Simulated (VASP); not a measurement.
A run of VASP 6.6.1 is set up as follows.

Contents of INCAR:

```
SYSTEM = Cu3Rh4O8
ALGO = Fast ; EDIFF = 1E-6
ENCUT = 520 ; GGA = PE
ISIF = 2 ; ISMEAR = -1
IVDW = 12 ; LASPH = .TRUE.
LCHARG = .FALSE. ; LREAL = Auto
LWAVE = .FALSE. ; NBANDS = 84
NELECT = 142.0 ; NELM = 100
PREC = Accurate ; SIGMA = 0.05
```

The input KPOINTS:

```
k-points
0
G
  2 2 2
  0 0 0
```

Contents of POSCAR:

```
Cu3Rh4O8
1.0
   -3.1057500000     -1.7931060000      5.7788830000
    3.1057500000     -1.7931060000      5.7788830000
    0.0000000000      3.5862110000      5.7788830000
Rh O Cu
4 8 3
Direct
    0.4885277559      0.5023730429      0.5000793784
    0.0054066275      0.0002870911      0.4938664906
   -0.0048774049      0.4943256861      0.0098523622
    0.5189496746      0.0078009988     -0.0112877371
    0.1193913520      0.1111163782      0.1006981447
    0.9019290124      0.8839301393      0.8805211852
    0.6020175462      0.6179879237      0.1155813554
    0.3752274606      0.4076189925      0.8860400774
    0.6084248979      0.1039090804      0.5803033705
    0.3904172790      0.8937417578      0.3766463473
    0.1095086342      0.5981506691      0.6380851943
    0.8782131120      0.3945618200      0.4144542436
    0.4586768824      0.5120295348      0.0159721503
    0.4972821200      0.0101856055      0.4804913663
    0.0348093412      0.4672652697      0.5175861089
```

Potentials or basis: VASP PAW PBE potentials, release 64 (Rh_pv, O, Cu).

Run with:

```console
$ cat potpaw_PBE.64/Rh_pv/POTCAR potpaw_PBE.64/O/POTCAR potpaw_PBE.64/Cu/POTCAR > POTCAR
$ mpirun -np 1 vasp_std > vasp.out
```

What does it give for the largest force?

3.140 eV/Å.

Estimate the dispersion energy per atom.

-0.234 eV.

Estimate the band gap on the k mesh.

0.41 eV, indirect (least direct gap 0.43 eV).

Forces on the atoms (eV/Å):
```
Rh  -1.090 -0.237  1.308
Rh   0.489  0.475 -0.633
Rh   0.469  0.311  0.881
Rh   1.141  0.870 -2.187
O   -0.240  0.223  0.032
O    0.183  0.005  0.853
O   -0.173 -0.436 -1.830
O   -1.004  0.196  0.665
O    0.064  0.372  2.469
O   -0.173  0.378  1.911
O    0.701 -1.397 -2.723
O   -0.772 -0.724 -0.084
Cu  -0.175 -0.169  1.378
Cu   0.119  0.070 -1.366
Cu   0.458  0.063 -0.674
```

Caveat: the k mesh is coarse (spacing up to 0.61 Å⁻¹), so the values aren't converged; the cell carries a net charge on a neutralising background, which shifts energy and pressure; the cell is charged against a uniform background, so pressure and absolute levels hang on convention.

The PBE+D3(BJ) single point behind this (15 atoms in its input) took 6.8 min (wall time) on one MPI rank of Intel Xeon Platinum 8559C (Emerald Rapids). The host was shared, so the time is rough.
